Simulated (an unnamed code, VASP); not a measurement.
**TlBr in two plane-wave programs**

One calculation is typed for both programs; each brings its own data sets. How far apart do they land? The cell is taken from a series of runs on this material, whose earlier steps may have relaxed, scaled, displaced or heated it; both programs get it as it stands.

Main program and level: unnamed code; plane waves, with VASP 6.6.1 beside it; LDA.

## Step 1: Starting point

Symmetry: Pm-3m, No. 221, cubic system. Conventional cell: a = 3.980 Å, b = 3.980 Å, c = 3.980 Å, α = 90.00°, β = 90.00°, γ = 90.00°. Nearest to Tl lie 8 Br at 3.45 Å. Br has 8 Tl at 3.45 Å nearest. Farther neighbours and most contacts between anions are not listed.

## Step 2: unnamed code: single point, LDA

The unnamed code runs on its default PAW (the set named soft_2) files.

With cell and atoms fixed, the geometry can't cause a difference; cores, projectors, grids and the points listed under the comparison can.

Input file input.yaml:

```yaml
crystal:
  lattice:
    - [3.98, 0.0, 0.0]
    - [0.0, 3.98, 0.0]
    - [0.0, 0.0, 3.98]
  atoms:
    - { symbol: Tl, position: [0.0, 0.0, 0.0] }
    - { symbol: Br, position: [0.5, 0.5, 0.5] }
kpoints:
  mp_grid: { grid: [6, 6, 6] }
scf:
  occupations: { method: fixed }
hamiltonian:
  xc: lda
  pseudopotentials: { kind: paw }
output:
  optics:
    e_range: [0, 20]
    de: 0.05
    sigma: 0.15
    nscf_kmesh: { grid: [8, 8, 8] }
    bands: { spectra_wanted_up_to: 20 }
```

Run with:

```
$ dft run input.yaml --threads 4 --pin off --max-ram 8192MiB --backend cpu --events-out ev --progress --plain --runs-dir out
```

Numbers of over 12 decimals in the logs are rounded to 6 here.

Output:

```text
Engine: dft, aarch64-unknown-linux-gnu
Pseudopotentials: kind: paw
Pseudopotential: Tl, paw, valence charge 13, recommended cutoff 420 eV (normal), Tl.paw
Pseudopotential: Br, paw, valence charge 7, recommended cutoff 420 eV (normal), Br.paw
Functional definition: SPW92
  exchange = slater_x
  correlation = pw_c
Crystal: 2 atoms, lattice volume = 63.045 Å³
Basis set: ecut = 420 eV, 1237 PW (Γ)
Bands: 14, of which v1, the nominal top of the filled ones, is band 10 counted from 1 (9 counted from 0)
Symmetry: 48 space group operations
Space group: Pm-3m (ITA 221), of the structure as read, at distance tolerance 4.0e-5 Å
k-points: 20 of 216
Non-local potential: Tl, projectors of the file, l = 0: 2, l = 1: 2, l = 2: 2, l = 3: 1
Non-local potential: Br, projectors of the file, l = 0: 2, l = 1: 2, l = 2: 2
PAW form: soft (Blöchl's): semilocal exchange-correlation on the pseudo side does not see the compensation charge
PAW frozen core: Tl, regenerated for the run's functional, and the local potential with it (the file was generated under x = pbe(κ = 0.804, μ = 0.219515), c = pbe(β = 0.066725))
PAW frozen core: Br, regenerated for the run's functional, and the local potential with it (the file was generated under x = pbe(κ = 0.804, μ = 0.219515), c = pbe(β = 0.066725))
PAW one-centre angular grid: Tl, 590 points (default); XC on 64 Gauss nodes
PAW one-centre angular grid: Br, 110 points (default); XC on 64 Gauss nodes
Initial density: superposition of atomic densities (neutral atoms: chi_scale 0, normalization atom), corrected by the library's trained network
Initial wavefunctions: pseudopotential atomic-orbital guess
Functional: x = slater, c = lda
SCF iter   1: F=—  HF=-13841.870622 eV  |F-HF|=—  |Δ(HF+E_count)|=         —  Δρ=4.40e-3  dr2=1.24e-2  ethr=1.77e-3  ⟨swp⟩=4.8  Hψ=1282  notcnv=0  defer=34
preconditioner: auto → Resta (q_TF=auto, 2.253 Å⁻¹)  ε∞=3.7  [insulator: Δε(μ)=1.609 eV  Ē_g=12.812 eV  n_scr=18 (ndim 8)  ℏωp=20.9 eV  f_vac=0.000  ε∞_Penn≈3.7]
SCF iter   2: F=—  HF=-13841.865216 eV  |F-HF|=—  |Δ(HF+E_count)|=   5.41e-3  Δρ=2.23e-3  dr2=3.63e-3  ethr=6.21e-5  ⟨swp⟩=2.5  Hψ=645  notcnv=0  defer=36
SCF iter   3: F=—  HF=-13841.864118 eV  |F-HF|=—  |Δ(HF+E_count)|=   1.10e-3  Δρ=5.06e-4  dr2=1.34e-4  ethr=1.82e-5  ⟨swp⟩=2.8  Hψ=481  notcnv=0  defer=35
SCF iter   4: F=—  HF=-13841.864087 eV  |F-HF|=—  |Δ(HF+E_count)|=   3.15e-5  Δρ=1.15e-4  dr2=1.14e-5  ethr=6.68e-7  ⟨swp⟩=2.0  Hψ=480  notcnv=0  defer=19
SCF iter   5: F=—  HF=-13841.864077 eV  |F-HF|=—  |Δ(HF+E_count)|=   9.11e-6  Δρ=3.13e-5  dr2=9.94e-7  ethr=5.68e-8  ⟨swp⟩=1.1  Hψ=282  notcnv=0  defer=5
SCF iter   6: F=—  HF=-13841.864083 eV  |F-HF|=—  |Δ(HF+E_count)|=   5.01e-6  Δρ=4.39e-6  dr2=1.05e-8  ethr=4.97e-9  ⟨swp⟩=2.0  Hψ=352  notcnv=0  defer=3
SCF iter   7: F=—  HF=-13841.864083 eV  |F-HF|=—  |Δ(HF+E_count)|=   7.38e-9  Δρ=5.12e-7  dr2=2.24e-10  ethr=5.23e-11  ⟨swp⟩=2.2  Hψ=451  notcnv=0  defer=3
SCF iter   8: F=-13841.864083 eV  HF=-13841.864083 eV  |F-HF|=7.28e-12  |Δ(HF+E_count)|=  7.28e-12  Δρ=9.10e-8  dr2=8.32e-12  ethr=1.00e-12  ⟨swp⟩=4.2  Hψ=1432  notcnv=0
SCF 1 converged in 8 iterations: F = -13841.864083 eV  dr2 = 8.32e-12
  greatest PAW one-centre occupation: 0.966 electrons in one spin orbital (limit 2), on the Tl atom at site 0 (counted from 0), in its partial waves of l = 2
NSCF: frozen V_eff on 35 k-points
output.optics: what the bands over the 41 summed would add to eps1, eps2 and the energy-loss function is held between a lower and an upper bound (7 Lanczos steps). eps1, eps2 and their loss function (loss_summed_bands) are given on every row as the summed bands alone make them. Along an axis, on a row where the two bounds hold the loss function to about 1 % of the greater of itself and 0.5 % of |1/eps|, its cell (loss_completed) is given, with the completed eps1 and eps2 that it is formed of (a cell that is left empty reads nan in the table and null in the record). The two bounds hold it so along every axis on all 401 rows up to 20.000 eV. [rest of the remark cut]
SCF converged after 8 iterations
Free energy (F): -13841.864083 eV
Harris-Foulkes:  -13841.864083 eV  (|F-HF|=7.28e-12)
Internal energy: -13841.864083 eV  (E = F + TS)
E sigma→0 (E₀):  -13841.864083 eV
Fermi energy:    4.792403 eV
--- Per-component energies (eV) ---
  E_band       = -48.120775
  E_kinetic    = 464.180745
  E_local      = -1225.685057  (includes V_loc(G=0)·N_el)
  E_nonlocal   = 393.662964
  E_hartree    = 425.337188
  E_xc         = -489.675433
  E_vxc        = -247.117545  (∫ρ·V_xc dr)
  E_paw        = -12026.798841  (= ΣΔE_a)
  E_vpaw       = -283.836337  (= ΣTr[D̂ρ^β])
  E_aug_tail   = 0.000031  (compensation charges beyond the density's cutoff)
  E_ewald      = -1382.950630
  E_core_change = 0.064950  (= ΣΔE_core)
  E_smearing   = -0.000000  (= −TS)
  E_closure    = 0.000000  (closes the sum)
  Σ components = -13841.864083   (vs F -13841.864083, Δ=0.00e0)
--- Band table (eV; the first three rows and the last of 20) ---
  k-point 0: bands = [... 6 lower, 0.0041, 3.5102, 3.5102, 3.5102, 11.6742, 11.6742, 11.8834, 11.8834]
  k-point 1: bands = [... 6 lower, -0.2114, 3.6291, 3.6291, 3.6486, 9.8562, 11.5148, 11.5148, 11.8469]
  k-point 2: bands = [... 6 lower, -0.6344, 3.8876, 3.8876, 4.1788, 7.6821, 10.7853, 10.7853, 12.3142]
  k-point 19: bands = [... 6 lower, 1.9300, 2.8920, 2.8920, 2.8920, 6.7731, 6.7731, 6.7731, 17.4119]
```

Elapsed: 6.1 s, on 4 threads of Arm Neoverse V1, shared host; peak memory 0.57 GiB.

The column dr2 measures how far the density is from self-consistency, as an energy; F and HF (Harris–Foulkes) agree once it is small.

## Step 3: VASP: single point, LDA

The same cell, functional (in two slightly different forms) and mesh now go to VASP, with its own data sets.

Lines of VASP's logs that name or quote its potential files are left out.

Input file INCAR:

```
SYSTEM = TlBr
  ALGO = Normal
  EDIFF = 1E-6
  ENCUT = 520
  ISIF = 2
  ISMEAR = 0
  LASPH = .True.
  LCHARG = .False.
  LREAL = .False.
  LWAVE = .False.
  NBANDS = 17
  NELM = 60
  PREC = Accurate
  SIGMA = 0.01
```

Input file POSCAR:

```
TlBr
1.0
    3.9800000000      0.0000000000      0.0000000000
    0.0000000000      3.9800000000      0.0000000000
    0.0000000000      0.0000000000      3.9800000000
Tl Br
1 1
Direct
    0.0000000000      0.0000000000      0.0000000000
    0.5000000000      0.5000000000      0.5000000000
```

Input file KPOINTS:

```
k-points
0
Gamma
  6 6 6
  0 0 0
```

Potentials, in the order of the species: Tl_d and Br (LDA family, release 64).

Run with:

```
$ mpirun -np 1 vasp_std > vasp.out
```

Output:

```text
[banner, memory and clock lines left out]
POSCAR found type information on POSCAR TlBr
 POSCAR found :  2 types and       2 ions
 LDA part: xc-table for (Slater(with rela. corr.)+CA(PZ))
 , standard interpolation
 POSCAR, INCAR and KPOINTS ok, starting setup
 FFT: planning ... GRIDC
 FFT: planning ... GRID_SOFT
 FFT: planning ... GRID
 WAVECAR not read
 entering main loop
N       E                     dE             d eps       ncg     rms          rms(c)
DAV:   1     0.950439881560E+02    0.95044E+02   -0.96510E+03   704   0.101E+03
DAV:   2    -0.307654133645E+01   -0.98121E+02   -0.94761E+02   841   0.222E+02
DAV:   3    -0.672150955178E+01   -0.36450E+01   -0.36354E+01   830   0.369E+01
DAV:   4    -0.674264193995E+01   -0.21132E-01   -0.21131E-01   857   0.333E+00
DAV:   5    -0.674284501578E+01   -0.20308E-03   -0.20307E-03   840   0.310E-01    0.273E+00
DAV:   6    -0.652577537459E+01    0.21707E+00   -0.33754E-01   724   0.291E+00    0.166E+00
DAV:   7    -0.650057152018E+01    0.25204E-01   -0.87866E-02   737   0.130E+00    0.886E-01
DAV:   8    -0.649779293643E+01    0.27786E-02   -0.13875E-02   767   0.687E-01    0.184E-01
DAV:   9    -0.649745443631E+01    0.33850E-03   -0.11662E-03   744   0.175E-01    0.732E-02
DAV:  10    -0.649748906166E+01   -0.34625E-04   -0.17687E-04   751   0.650E-02    0.347E-02
DAV:  11    -0.649748364190E+01    0.54198E-05   -0.17834E-05   727   0.238E-02    0.125E-02
DAV:  12    -0.649748371638E+01   -0.74476E-07   -0.91001E-07   576   0.549E-03
   1 F= -.64974837E+01 E0= -.64974837E+01  d E =-.497836E-45
```

OUTCAR, selected parts (step 3):

```text
 ion  position               nearest neighbor table
   1  0.000  0.000  0.000-   2 3.45   2 3.45   2 3.45   2 3.45   2 3.45   2 3.45   2 3.45   2 3.45

   2  0.500  0.500  0.500-   1 3.45   1 3.45   1 3.45   1 3.45   1 3.45   1 3.45   1 3.45   1 3.45

----------------------------------------------------------------------------------------

  volume of cell :      63.0448

  direct lattice vectors                    reciprocal lattice vectors
     3.980000000  0.000000000  0.000000000     0.251256281  0.000000000  0.000000000
     0.000000000  3.980000000  0.000000000     0.000000000  0.251256281  0.000000000
     0.000000000  0.000000000  3.980000000     0.000000000  0.000000000  0.251256281

 Following reciprocal coordinates:
            Coordinates               Weight
  0.000000  0.000000  0.000000      1.000000
  0.166667  0.000000  0.000000      6.000000
  0.333333  0.000000  0.000000      6.000000
  0.500000  0.000000  0.000000      3.000000
  0.166667  0.166667  0.000000     12.000000
  0.333333  0.166667  0.000000     24.000000
  0.500000  0.166667  0.000000     12.000000
  0.333333  0.333333  0.000000     12.000000
  0.500000  0.333333  0.000000     12.000000
  0.500000  0.500000  0.000000      3.000000
  0.166667  0.166667  0.166667      8.000000
  0.333333  0.166667  0.166667     24.000000
  0.500000  0.166667  0.166667     12.000000
  0.333333  0.333333  0.166667     24.000000
  0.500000  0.333333  0.166667     24.000000
  0.500000  0.500000  0.166667      6.000000
  0.333333  0.333333  0.333333      8.000000
  0.500000  0.333333  0.333333     12.000000
  0.500000  0.500000  0.333333      6.000000
  0.500000  0.500000  0.500000      1.000000
   k-points           NKPTS =     20   k-points in BZ     NKDIM =     20   number of bands    NBANDS=     17
   number of dos      NEDOS =    301   number of ions     NIONS =      2
   total plane-waves  NPLWV =  27000
   dimension x,y,z NGX =    30 NGY =   30 NGZ =   30
   dimension x,y,z NGXF=    60 NGYF=   60 NGZF=   60
   ions per type =               1   1
[...]
1     -11.2087      2.00000
      2      -7.8097      2.00000
      3      -7.7454      2.00000
      4      -7.7285      2.00000
      5      -7.7183      2.00000
      6      -7.6707      2.00000
      7      -2.4715      2.00000
      8      -0.3814      2.00000
      9       0.3501      2.00000
     10       1.4855      2.00000
     11       6.1215      0.00000
     12       7.0228      0.00000
     13       8.8596      0.00000
     14      10.4609      0.00000
     15      12.9099      0.00000
     16      13.0356      0.00000
     17      13.6286      0.00000

 k-point    10 :       0.5000    0.5000    0.0000
  band No.  band energies     occupation
      1     -11.1795      2.00000
      2      -7.8000      2.00000
      3      -7.7410      2.00000
      4      -7.7410      2.00000
      5      -7.7018      2.00000
      6      -7.6384      2.00000
      7      -1.6344      2.00000
      8      -0.7742      2.00000
      9      -0.7742      2.00000
     10       1.5074      2.00000
     11       6.9348      0.00000
     12       6.9348      0.00000
     13       9.4382      0.00000
     14       9.7185      0.00000
     15      12.4338      0.00000
     16      12.6082      0.00000
     17      12.6082      0.00000

 k-point    11 :       0.1667    0.1667    0.1667
  band No.  band energies     occupation
      1     -11.3813      2.00000
      2      -7.8184      2.00000
      3      -7.8184      2.00000
      4      -7.7248      2.00000
      5      -7.7248      2.00000
      6      -7.7120      2.00000
      7      -2.8287      2.00000
      8       0.5661      2.00000
      9       0.5661      2.00000
     10       1.9551      2.00000
     11       6.8406      0.00000
     12       7.5811      0.00000
     13       7.5811      0.00000
     14      11.1296      0.00000
     15      11.1296      0.00000
     16      14.5199      0.00000
     17      14.5233      0.00000

 k-point    12 :       0.3333    0.1667    0.1667
  band No.  band energies     occupation
      1     -11.2843      2.00000
      2      -7.8133      2.00000
      3      -7.7596      2.00000
      4      -7.7489      2.00000
      5      -7.7261      2.00000
      6      -7.7136      2.00000
      7      -2.8762      2.00000
      8       0.2763      2.00000
      9       0.8904      2.00000
     10       1.7928      2.00000
     11       5.7317      0.00000
     12       6.8325      0.00000
     13       8.0981      0.00000
     14      10.9892      0.00000
     15      12.6039      0.00000
     16      13.7783      0.00000
     17      14.4824      0.00000

------------------------ aborting loop because EDIFF is reached ----------------------------------------

  FORCE on cell =-STRESS in cart. coord.  units (eV):
  Direction    XX          YY          ZZ          XY          YZ          ZX
  --------------------------------------------------------------------------------------
  augment    87.87538    87.87538    87.87538     0.00000     0.00000     0.00000
  -------------------------------------------------------------------------------------
  Total       -1.0688294     -1.0688294     -1.0688294      0.0000000     -0.0000000      0.0000000
  in kB      -27.1625014    -27.1625014    -27.1625014      0.0000000     -0.0000000      0.0000000
  external PRESSURE =     -27.1625014 kB  Pullay stress =       0.0000000 kB

 VOLUME and BASIS-vectors are now :
 -----------------------------------------------------------------------------
  energy-cutoff  :      520.00
  volume of cell :       63.04
      direct lattice vectors                 reciprocal lattice vectors
     3.980000000  0.000000000  0.000000000     0.251256281  0.000000000  0.000000000
     0.000000000  3.980000000  0.000000000     0.000000000  0.251256281  0.000000000
     0.000000000  0.000000000  3.980000000     0.000000000  0.000000000  0.251256281

 POSITION                                       TOTAL-FORCE (eV/Angst)
 -----------------------------------------------------------------------------------
      0.00000      0.00000      0.00000         0.000000      0.000000      0.000000
      1.99000      1.99000      1.99000         0.000000      0.000000      0.000000
 -----------------------------------------------------------------------------------
    total drift:                                0.000000     -0.000000     -0.000000

  FREE ENERGIE OF THE ION-ELECTRON SYSTEM (eV)
  ---------------------------------------------------
  free  energy   TOTEN  =        -6.4974837164 eV

  energy  without entropy=       -6.4974837164  energy(sigma->0) =       -6.49748372

[... 8 further parts left out ...]
```

The run ends at a pressure of -2.72 GPa.

## Step 4: Differences

Known differences besides the potentials themselves: the two LDA forms differ slightly; fixed occupations in the unnamed code, narrow Gaussian smearing in VASP; the cutoff is 420 eV in the unnamed code and 520 eV in VASP; VASP's log shows a relativistic correction to its local exchange, the unnamed code's none. Total energies have different zeros and are not compared.

The two programs side by side:

```csv
quantity,unnamed code,VASP,difference
gap on the k mesh (eV),1.667,1.647,+0.020
```

A gap on the mesh is an upper bound, since the band edges may lie between its points; neither run holds spin-orbit coupling, which can move the band edges of a compound of Tl.

## Step 5: What came out

```
difference in gap on the k mesh (single point, LDA) : 0.020 eV
```

In words: The difference in gap on the k mesh is 0.020 eV (single point, LDA), within the 0.08 eV picked in this series as the mark of a large difference. How closely two codes agree says nothing of how well the functional describes the real material.

[Lines on the potential files, build, host, timing and source positions are cut from VASP's logs without a mark.]

[Logs are printed without paths, hosts, clocks, repeated set-up lines and the standing remarks that a program may print on its own settings, such as how far it seeks lower states.]

[Hosts, paths, dates, database ids (printed as entryN), source tags and the programs' standing remarks are cut or masked in the printed files.]

[VASP runs that did not converge can be left out without a line of their own.]
